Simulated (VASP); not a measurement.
# GaN with LDA: from relaxation to properties, part 2 of 8

How well does LDA reproduce what experiment finds for GaN? The cell is relaxed first, and properties follow on it. The start is a cell from a database of measured crystal structures.

VASP 6.6.1, plane waves and PAW; the level of theory is named at each step.

So far, gap on the k-mesh (eV): step 2 (full relaxation (LDA)) 2.11. The relaxed cell has a = 3.157, c = 5.148 Å (conventional setting).

The database entry behind the starting cell differs from later determinations by our own check (about 0.3 % short, ideal inner coordinate), so it need not match the best structure at ambient conditions.

### 4. Single point with fields (LDA)

Level of this step: LDA; plane waves and PAW (Ga_d, N) (VASP).

A single point on the relaxed cell gives a clean self-consistent state, with density, ELF and potential written out.

File INCAR:

```
SYSTEM = GaN
PREC = Accurate
ENCUT = 520
EDIFF = 1E-06
NELM = 100
ISMEAR = 0
SIGMA = 0.05
LREAL = .FALSE.
ALGO = Normal
GGA = CA
NBANDS = 24
LORBIT = 11
LWAVE = .FALSE.
LCHARG = .TRUE.
ISIF = 2
LELF = .TRUE.
LVHAR = .TRUE.
```

File POSCAR:

```
GaN
1.0
    3.1572096375      0.0000000000      0.0000000000
   -1.5786048187      2.7342237511      0.0000000000
    0.0000000000      0.0000000000      5.1484463603
Ga N
2 2
Direct
    0.3333333333      0.6666666667      0.9993965707
    0.6666666667      0.3333333333      0.4993965707
    0.3333333333      0.6666666667      0.3756034293
    0.6666666667      0.3333333333      0.8756034293
```

File KPOINTS:

```
Automatic mesh
0
Gamma
10 10 5
0 0 0
```

The projector-augmented-wave data sets are Ga_d and N (LDA family, release 64).

Run with:

```
$ mpirun -np 4 vasp_std
```

What it wrote:

```text
[banner, memory and clock lines left out]
running    4 mpi-ranks, on    1 nodes
 distrk:  each k-point on    4 cores,    1 groups
 distr:  one band on    1 cores,    4 groups

 POSCAR found type information on POSCAR GaN
 POSCAR found :  2 types and       4 ions
 LDA part: xc-table for (Slater(with rela. corr.)+CA(PZ))
 , standard interpolation
 POSCAR, INCAR and KPOINTS ok, starting setup
 FFT: planning ... GRIDC
 FFT: planning ... GRID_SOFT
 FFT: planning ... GRID
 WAVECAR not read
 entering main loop
       N       E                     dE             d eps       ncg     rms          rms(c)
DAV:   1     0.272534346353E+03    0.27253E+03   -0.18258E+04  2120   0.284E+03
DAV:   2     0.805653259213E+00   -0.27173E+03   -0.26060E+03  2248   0.514E+02
DAV:   3    -0.311555040138E+02   -0.31961E+02   -0.31688E+02  2424   0.143E+02
DAV:   4    -0.320424876239E+02   -0.88698E+00   -0.88571E+00  2456   0.267E+01
DAV:   5    -0.320592640840E+02   -0.16776E-01   -0.16768E-01  2440   0.332E+00    0.108E+01
DAV:   6    -0.279334917824E+02    0.41258E+01   -0.12844E+01  3504   0.549E+01    0.315E+00
DAV:   7    -0.279713727704E+02   -0.37881E-01   -0.13900E+00  2248   0.899E+00    0.259E+00
DAV:   8    -0.279342557976E+02    0.37117E-01   -0.28896E-01  3424   0.627E+00    0.115E+00
DAV:   9    -0.279101869893E+02    0.24069E-01   -0.88864E-02  3400   0.472E+00    0.328E-01
DAV:  10    -0.279110358159E+02   -0.84883E-03   -0.56387E-03  2264   0.625E-01    0.141E-01
[... 1 cycle as in an earlier step ...]
DAV:  12    -0.279107510942E+02   -0.17743E-04   -0.17130E-04  2160   0.854E-02    0.576E-02
DAV:  13    -0.279107594437E+02   -0.83495E-05   -0.55724E-06  2880   0.165E-02    0.685E-02
DAV:  14    -0.279107473006E+02    0.12143E-04   -0.64491E-06  2344   0.399E-02    0.505E-02
DAV:  15    -0.279107427482E+02    0.45523E-05   -0.26795E-06  1944   0.146E-02    0.415E-02
DAV:  16    -0.279107368857E+02    0.58626E-05   -0.68893E-06  2760   0.210E-02    0.227E-02
DAV:  17    -0.279107349154E+02    0.19703E-05   -0.27698E-06  2064   0.181E-02    0.120E-02
DAV:  18    -0.279107342369E+02    0.67853E-06   -0.24734E-06  1496   0.140E-02
   1 F= -.27910734E+02 E0= -.27910734E+02  d E =-.625096E-18
```

The job ended after 30 s (4 MPI ranks of AMD EPYC 7R43, shared host; peak memory 0.35 GiB; 1.7 min of CPU time).

From OUTCAR (step 4):

```text
 Found     42 irreducible k-points:

   NELECT =      36.0000    total number of electrons

 E-fermi :   5.6676

  Total        0.0050336      0.0050336      0.0085204      0.0000000      0.0000000     -0.0000000
  in kB        0.1814577      0.1814577      0.3071546      0.0000000      0.0000000     -0.0000000
  external PRESSURE =       0.2233567 kB  Pullay stress =       0.0000000 kB

 POSITION                                       TOTAL-FORCE (eV/Angst)
 -----------------------------------------------------------------------------------
     -0.00000      1.82282      5.14534        -0.000000      0.000000     -0.009855
      1.57860      0.91141      2.57112         0.000000     -0.000000     -0.009855
     -0.00000      1.82282      1.93377         0.000000      0.000000      0.009855
      1.57860      0.91141      4.50800        -0.000000     -0.000000      0.009855
 -----------------------------------------------------------------------------------
    total drift:                               -0.000001     -0.000001      0.000610

  FREE ENERGIE OF THE ION-ELECTRON SYSTEM (eV)
  ---------------------------------------------------
  free  energy   TOTEN  =       -27.9107342369 eV

  energy  without entropy=      -27.9107342369  energy(sigma->0) =      -27.91073424

[... 17 parts as in an earlier step ...]
```

Numbers from this step:

```
SCF cycles : 18
```

Valence electrons inside each PAW sphere by angular momentum. Sphere charges, by row:

```tsv
atom	s (e)	p (e)	d (e)	tot (e)
Ga1	0.801	0.942	10.2	11.94
Ga2	0.801	0.942	10.2	11.94
N3	1.209	2.511	0	3.72
N4	1.209	2.511	0	3.72
```

ELF in the ac plane at fractional y = 0.333, with atoms of Ga and N within 0.2 Å of it. It is the smooth field of the valence electrons, not physical close to the nuclei.

Ten even steps from '_' (0.03) to '@' (0.84):
```
==::::::::--**%%@@@@%%%%@@@@@@##
++::::::::==##@@@@%%++==##@@@@%%
++::::..::==##@@@@**::..++%%@@%%
++--....::==##@@@@##--::++%%@@%%
++::....::==##%%@@%%####%%@@@@##
==..____..--++%%@@@@@@@@@@@@%%**
::..______::==**%%@@@@@@@@%%##++
..________..::==++++******++==--
..________....::--========--::::
....____......::::::::::::::::::
::::::::::::::::..________..::::
::----==--::::::..__________::::
--==++++++----::..____..____::--
==****##**==----..__________::--
++########++==--::________..----
++########**==----::......::----
++########**==--::::::::::::::--
++********++==::::::::::::::::--
==++++++++==--::..............::
::--======--::..____________....
..::::::::....________________..
......::......__________________
......::..........::::::::......
::::::::::::::--==++++++++==--::
::::::::::::--++####%%%%%%##**--
--::::::::--==##%%@@@@@@@@@@%%++
```
Columns run along a (3.2 Å), rows up along c (5.1 Å). Atoms in or near the plane, at fractional coordinates: Ga at (0.67, 0.50), N at (0.67, 0.88).

Valence density in the ac plane at fractional y = 0.333, with atoms of Ga and N within 0.2 Å of it. It is the smooth field of the valence electrons, not physical close to the nuclei.

Values in e/Å³, 22 rows by 16 columns, each cell a mean:
```
 0  0  0  0  0  0  1  1  1  2  3  3  2  2  1  1
 0  0  0  0  0  0  1  1  2  3  3  4  3  2  1  1
 0  0  0  0  0  0  1  1  2  3  4  4  3  2  1  1
 0  0  0  0  0  0  0  1  2  3  3  3  3  2  1  1
 0  0  0  0  0  0  0  1  1  2  2  2  2  1  1  0
 0  0  0  0  0  0  0  0  1  1  1  1  1  1  0  0
 0  0  0  0  0  0  0  0  0  1  1  1  1  1  0  0
 0  0  0  0  0  0  0  0  1  1  2  2  2  1  0  0
 0  0  0  0  0  0  0  1  2  4  6  6  5  3  1  0
 0  0  0  0  0  0  0  1  4  8 11 12  9  5  2  1
 0  0  0  0  0  0  1  2  5 10 15 15 12  7  3  1
 0  0  0  0  0  0  1  1  4  9 12 13 10  6  2  1
 0  0  0  0  0  0  0  1  2  5  7  7  5  3  1  1
 0  0  0  0  0  0  0  0  1  2  2  3  2  1  0  0
 0  0  0  0  0  0  0  0  0  0  1  1  0  0  0  0
 0  0  0  0  0  0  0  0  0  0  0  0  0  0  0  0
 0  0  0  0  0  0  0  0  0  0  0  0  0  0  0  0
 0  0  0  0  0  0  0  0  0  0  0  0  0  0  0  0
 0  0  0  0  0  0  0  0  0  0  0  0  0  0  0  0
 0  0  0  0  0  0  0  0  0  0  0  0  0  0  0  0
 0  0  0  0  0  0  0  0  0  0  0  1  0  0  0  0
 0  0  0  1  0  0  0  0  1  1  1  1  1  1  1  0
```
Columns run along a (3.2 Å), rows up along c (5.1 Å). Atoms in or near the plane, at fractional coordinates: Ga at (0.67, 0.50), N at (0.67, 0.88).

Electrostatic potential energy in the ac plane at fractional y = 0.333, with atoms of Ga and N within 0.2 Å of it. With pseudopotentials it is smooth inside the atoms' cores, unlike the true potential.

Ten even steps from '_' (-50 eV) to '@' (3 eV):
```
%%%%######%%@@%%##==..__::**%%@@
@@%%%%%%%%%%@@%%==________--%%@@
@@@@@@@@@@@@@@%%--__..::__..##@@
@@@@@@@@@@@@@@%%--____..__::##@@
@@@@@@@@@@@@@@@@**..______++%%@@
@@@@@@@@@@@@@@@@%%**====**%%@@@@
@@@@@@@@@@@@@@@@@@%%%%%%%%@@@@@@
@@@@@@@@@@@@@@@@@@%%%%%%%%@@@@@@
@@@@@@@@@@@@@@@@##**++++**##%%@@
@@@@@@@@@@@@@@##++--::::--==**%%
@@@@@@@@@@@@%%++--....__..::++##
%%@@@@@@@@@@##==::________..--**
%%@@@@@@@@@@##==..________..--**
%%@@@@@@@@@@##==::________..--**
@@@@@@@@@@@@%%++--..____..::++##
@@@@@@@@@@@@@@##++--::::--==**%%
@@@@@@@@@@@@@@%%##**++++**##%%@@
@@@@@@@@@@@@@@@@@@%%%%%%%%@@@@@@
@@@@@@@@@@@@@@@@@@@@@@@@@@@@@@@@
@@@@@@@@@@@@@@@@@@@@@@@@@@@@@@@@
@@@@@@@@@@@@@@@@@@@@@@@@@@@@@@@@
@@@@@@@@@@@@@@@@@@@@@@@@@@@@@@@@
@@@@%%%%@@@@@@@@@@@@@@@@@@@@@@@@
@@%%%%%%%%%%@@@@@@@@@@@@@@@@@@@@
%%%%######%%@@@@@@@@@@@@@@@@@@@@
%%########%%@@@@@@%%####%%@@@@@@
```
Columns run along a (3.2 Å; values clipped at the 3rd and 97th percentile), rows up along c (5.1 Å). Atoms in or near the plane, at fractional coordinates: Ga at (0.67, 0.50), N at (0.67, 0.88).

In this run the pressure is 0.02 GPa, small enough to go on.

### 5. Bands along the symmetry lines (LDA)

The mesh alone shows little of the dispersion and can miss band extrema, so KPOINTS_OPT adds a path through the symmetry points after the self-consistent cycle.

File INCAR:

```
SYSTEM = GaN
PREC = Accurate
ENCUT = 520
EDIFF = 1E-06
NELM = 100
ISMEAR = 0
SIGMA = 0.05
LREAL = .FALSE.
ALGO = Normal
GGA = CA
NBANDS = 32
LORBIT = 11
LWAVE = .FALSE.
LCHARG = .FALSE.
KPAR = 4
```

POSCAR is that of step 4.

KPOINTS is that of step 4.

File KPOINTS_OPT:

```
Line mode
16
Line-mode
Reciprocal
  0.00000000   0.00000000   0.00000000 GAMMA
  0.50000000   0.00000000   0.00000000 M

  0.50000000   0.00000000   0.00000000 M
  0.33333333   0.33333333   0.00000000 K

  0.33333333   0.33333333   0.00000000 K
  0.00000000   0.00000000   0.00000000 GAMMA

  0.00000000   0.00000000   0.00000000 GAMMA
  0.00000000   0.00000000   0.50000000 A

  0.00000000   0.00000000   0.50000000 A
  0.50000000   0.00000000   0.50000000 L

  0.50000000   0.00000000   0.50000000 L
  0.33333333   0.33333333   0.50000000 H

  0.33333333   0.33333333   0.50000000 H
  0.00000000   0.00000000   0.50000000 A

  0.50000000   0.00000000   0.50000000 L
  0.50000000   0.00000000   0.00000000 M

  0.33333333   0.33333333   0.00000000 K
  0.33333333   0.33333333   0.50000000 H
```

Run with:

```
$ mpirun -np 4 vasp_std
```

What it wrote:

```text
[... set-up lines as in an earlier step ...]
 entering main loop
       N       E                     dE             d eps       ncg     rms          rms(c)
DAV:   1     0.291755566071E+03    0.29176E+03   -0.16268E+04  3312   0.211E+03
DAV:   2     0.857410017221E+01   -0.28318E+03   -0.25906E+03  2712   0.488E+02
DAV:   3    -0.308875601138E+02   -0.39462E+02   -0.38810E+02  3136   0.127E+02
DAV:   4    -0.320422304107E+02   -0.11547E+01   -0.11534E+01  3056   0.240E+01
DAV:   5    -0.320595413014E+02   -0.17311E-01   -0.17310E-01  3352   0.299E+00    0.108E+01
DAV:   6    -0.279681332514E+02    0.40914E+01   -0.70256E+00  4464   0.412E+01    0.327E+00
DAV:   7    -0.279712215163E+02   -0.30883E-02   -0.10112E+00  2944   0.684E+00    0.255E+00
DAV:   8    -0.279322253614E+02    0.38996E-01   -0.20240E-01  4016   0.349E+00    0.149E+00
DAV:   9    -0.279103146086E+02    0.21911E-01   -0.41403E-02  4136   0.275E+00    0.427E-01
DAV:  10    -0.279110240688E+02   -0.70946E-03   -0.52441E-03  3312   0.491E-01    0.232E-01
DAV:  11    -0.279107360053E+02    0.28806E-03   -0.95326E-04  4344   0.549E-01    0.998E-02
DAV:  12    -0.279107486548E+02   -0.12650E-04   -0.14736E-04  2976   0.639E-02    0.109E-01
DAV:  13    -0.279107827369E+02   -0.34082E-04   -0.17988E-05  3400   0.419E-02    0.161E-01
DAV:  14    -0.279110087909E+02   -0.22605E-03   -0.20899E-04  3640   0.110E-01    0.354E-01
DAV:  15    -0.279108730248E+02    0.13577E-03   -0.50361E-05  3376   0.605E-02    0.261E-01
DAV:  16    -0.279107412955E+02    0.13173E-03   -0.18532E-04  3472   0.964E-02    0.678E-02
DAV:  17    -0.279107341959E+02    0.70996E-05   -0.40419E-05  3840   0.363E-02    0.642E-03
DAV:  18    -0.279107345123E+02   -0.31647E-06   -0.87699E-07  2016   0.530E-03
   1 F= -.27910735E+02 E0= -.27910735E+02  d E =-.100992E-14
 Start KPOINTS_OPT (optional k-point list driver)
k-point batch [1-42\144]
       N       E                     dE             ncg
DAV:   1     0.643816624998E+04   -0.40629E+05     3280
DAV:   2    -0.543857891948E+04   -0.11877E+05     2704
DAV:   3    -0.706735617167E+04   -0.16288E+04     3216
DAV:   4    -0.711494331237E+04   -0.47587E+02     2976
DAV:   5    -0.711558089279E+04   -0.63758E+00     3392
DAV:   6    -0.711560478477E+04   -0.23892E-01     3520
DAV:   7    -0.711560551795E+04   -0.73318E-03     3656
DAV:   8    -0.711560552646E+04   -0.85122E-05     2488
DAV:   9    -0.711560552708E+04   -0.61744E-06     2208
[...]
k-point batch [127-144\144]
       N       E                     dE             ncg
DAV:   1     0.298605487094E+05   -0.24890E+05     1424
DAV:   2     0.248344752405E+05   -0.50261E+04     1160
DAV:   3     0.241342750853E+05   -0.70020E+03     1336
DAV:   4     0.241136553455E+05   -0.20620E+02     1360
DAV:   5     0.241133883296E+05   -0.26702E+00     1384
DAV:   6     0.241133789656E+05   -0.93639E-02     1600
DAV:   7     0.241133787017E+05   -0.26388E-03     1504
DAV:   8     0.241133787005E+05   -0.12501E-05     1112
DAV:   9     0.241133787004E+05   -0.11328E-06      864
```

Elapsed: 82 s, on 4 MPI ranks; peak memory 0.65 GiB; 4.8 min of CPU time.

From OUTCAR (step 5):

```text
   k-points           NKPTS =     42   k-points in BZ     NKDIM =     42   number of bands    NBANDS=     32

   NELECT =      36.0000    total number of electrons

 E-fermi :   5.6329

 k-point     1 :       0.0000    0.0000    0.0000
  band No.  band energies     occupation
    ...
     14       4.3033      2.00000
     15       4.3033      2.00000
     16       5.3236      2.00000
     17       5.3807      2.00000
     18       5.3807      2.00000
     19       7.4879      0.00000
     20       9.7314      0.00000
     21      14.5629      0.00000
     22      15.2529      0.00000
     23      15.2529      0.00000
    ...

  Total        0.0043853      0.0043853      0.0077625      0.0000000      0.0000000      0.0000000
  in kB        0.1580868      0.1580868      0.2798321      0.0000000      0.0000000      0.0000000
  external PRESSURE =       0.1986686 kB  Pullay stress =       0.0000000 kB

 POSITION                                       TOTAL-FORCE (eV/Angst)
 -----------------------------------------------------------------------------------
     -0.00000      1.82282      5.14534         0.000000     -0.000000     -0.009884
      1.57860      0.91141      2.57112        -0.000000     -0.000000     -0.009884
     -0.00000      1.82282      1.93377        -0.000000      0.000000      0.009884
      1.57860      0.91141      4.50800         0.000000      0.000000      0.009884
 -----------------------------------------------------------------------------------
    total drift:                               -0.000001     -0.000001      0.000642

  FREE ENERGIE OF THE ION-ELECTRON SYSTEM (eV)
  ---------------------------------------------------
  free  energy   TOTEN  =       -27.9107345123 eV

  energy  without entropy=      -27.9107345123  energy(sigma->0) =      -27.91073451

[... 9 parts as in an earlier step ...]

[... 7 further parts left out ...]
```

Spin-orbit coupling is off here; it would split degenerate levels.

This step gave:

```yaml
bands: 32
fermi_energy: 5.633 eV
pressure: 0.01987 GPa
least_gap_on_mesh_and_path: 2.107 eV
least_direct_gap_on_mesh_and_path: 2.107 eV
```

Electronic bands along the path, in eV, zero at the valence-band top; v1 is the highest filled band, c1 the lowest empty one:

```tsv
point	v4	v3	v2	v1	c1	c2	c3	c4
Γ	-1.08	-0.06	0.00	0.00	2.11	4.35	9.18	9.87
0.53 of the way	-3.12	-2.16	-0.86	-0.58	4.53	5.95	7.18	8.49
M	-4.39	-2.86	-2.33	-1.04	4.99	5.63	5.97	8.67
0.47 of the way	-4.37	-3.66	-2.47	-1.88	5.51	6.43	6.62	8.54
K	-5.49	-3.12	-3.12	-2.85	4.97	7.91	7.91	8.38
0.53 of the way	-3.47	-2.29	-0.93	-0.83	4.81	6.81	7.38	7.68
Γ	-1.08	-0.06	0.00	0.00	2.11	4.35	9.18	9.87
0.47 of the way	-0.95	-0.95	-0.14	-0.14	3.16	4.45	8.83	9.60
A	-0.55	-0.55	-0.55	-0.55	4.37	4.37	8.44	8.44
0.53 of the way	-2.21	-2.21	-1.42	-1.42	5.20	5.20	7.71	7.71
L	-2.03	-2.03	-1.98	-1.98	4.37	4.37	7.78	7.78
0.53 of the way	-3.45	-3.45	-1.66	-1.66	5.44	5.44	8.11	8.11
H	-4.39	-4.39	-1.56	-1.56	6.46	6.46	7.23	7.23
0.53 of the way	-2.15	-2.15	-1.79	-1.79	5.68	5.68	7.64	7.64
A	-0.55	-0.55	-0.55	-0.55	4.37	4.37	8.44	8.44
jump to L	-2.03	-2.03	-1.98	-1.98	4.37	4.37	7.78	7.78
0.53 of the way	-3.53	-2.66	-1.83	-1.32	4.35	5.04	7.49	7.93
M	-4.39	-2.86	-2.33	-1.04	4.99	5.63	5.97	8.67
jump to K	-5.49	-3.12	-3.12	-2.85	4.97	7.91	7.91	8.38
0.47 of the way	-5.26	-3.32	-2.37	-2.37	5.66	7.33	7.33	8.19
H	-4.39	-4.39	-1.56	-1.56	6.46	6.46	7.23	7.23
```

Of the projections kept (Ga, N), the largest for each band there; the rest of the weight can lie on other orbitals:

```tsv
point	v4	v3	v2	v1	c1	c2	c3	c4
Γ	N 0.71	N 0.77	N 0.77	N 0.77	N 0.61	Ga 0.71	N 0.81	Ga 1.00
M	N 0.54	N 0.65	N 0.63	N 0.72	Ga 0.89	Ga 0.60	Ga 0.51	N 0.64
K	Ga 0.57	N 0.60	N 0.60	N 0.62	Ga 0.89	N 0.56	N 0.56	N 0.70
Γ	N 0.71	N 0.77	N 0.77	N 0.77	N 0.61	Ga 0.71	N 0.81	Ga 1.00
A	N 0.74	N 0.74	N 0.74	N 0.74	N 0.54	N 0.54	Ga 0.62	Ga 0.62
L	N 0.67	N 0.67	N 0.67	N 0.67	Ga 0.74	Ga 0.74	Ga 0.78	Ga 0.78
```

The path finds the gap of the mesh within 0.02 eV, so the mesh comes close to both band edges.

(Continued in part 3 of 8.)

[Lines on the potential files, build, host, timing and source positions are cut from VASP's logs without a mark.]

[Logs are printed without paths, hosts, clocks, repeated set-up lines and the standing remarks that a program may print on its own settings, such as how far it seeks lower states.]

[Hosts, paths, dates, database ids (printed as entryN), source tags and the programs' standing remarks are cut or masked in the printed files.]

[A measured line is paired with the nearest computed mode of its activity, which favours agreement.]

[In band tables of VASP the shares of atoms and orbitals are scaled to a sum of 1 inside the atoms' spheres.]
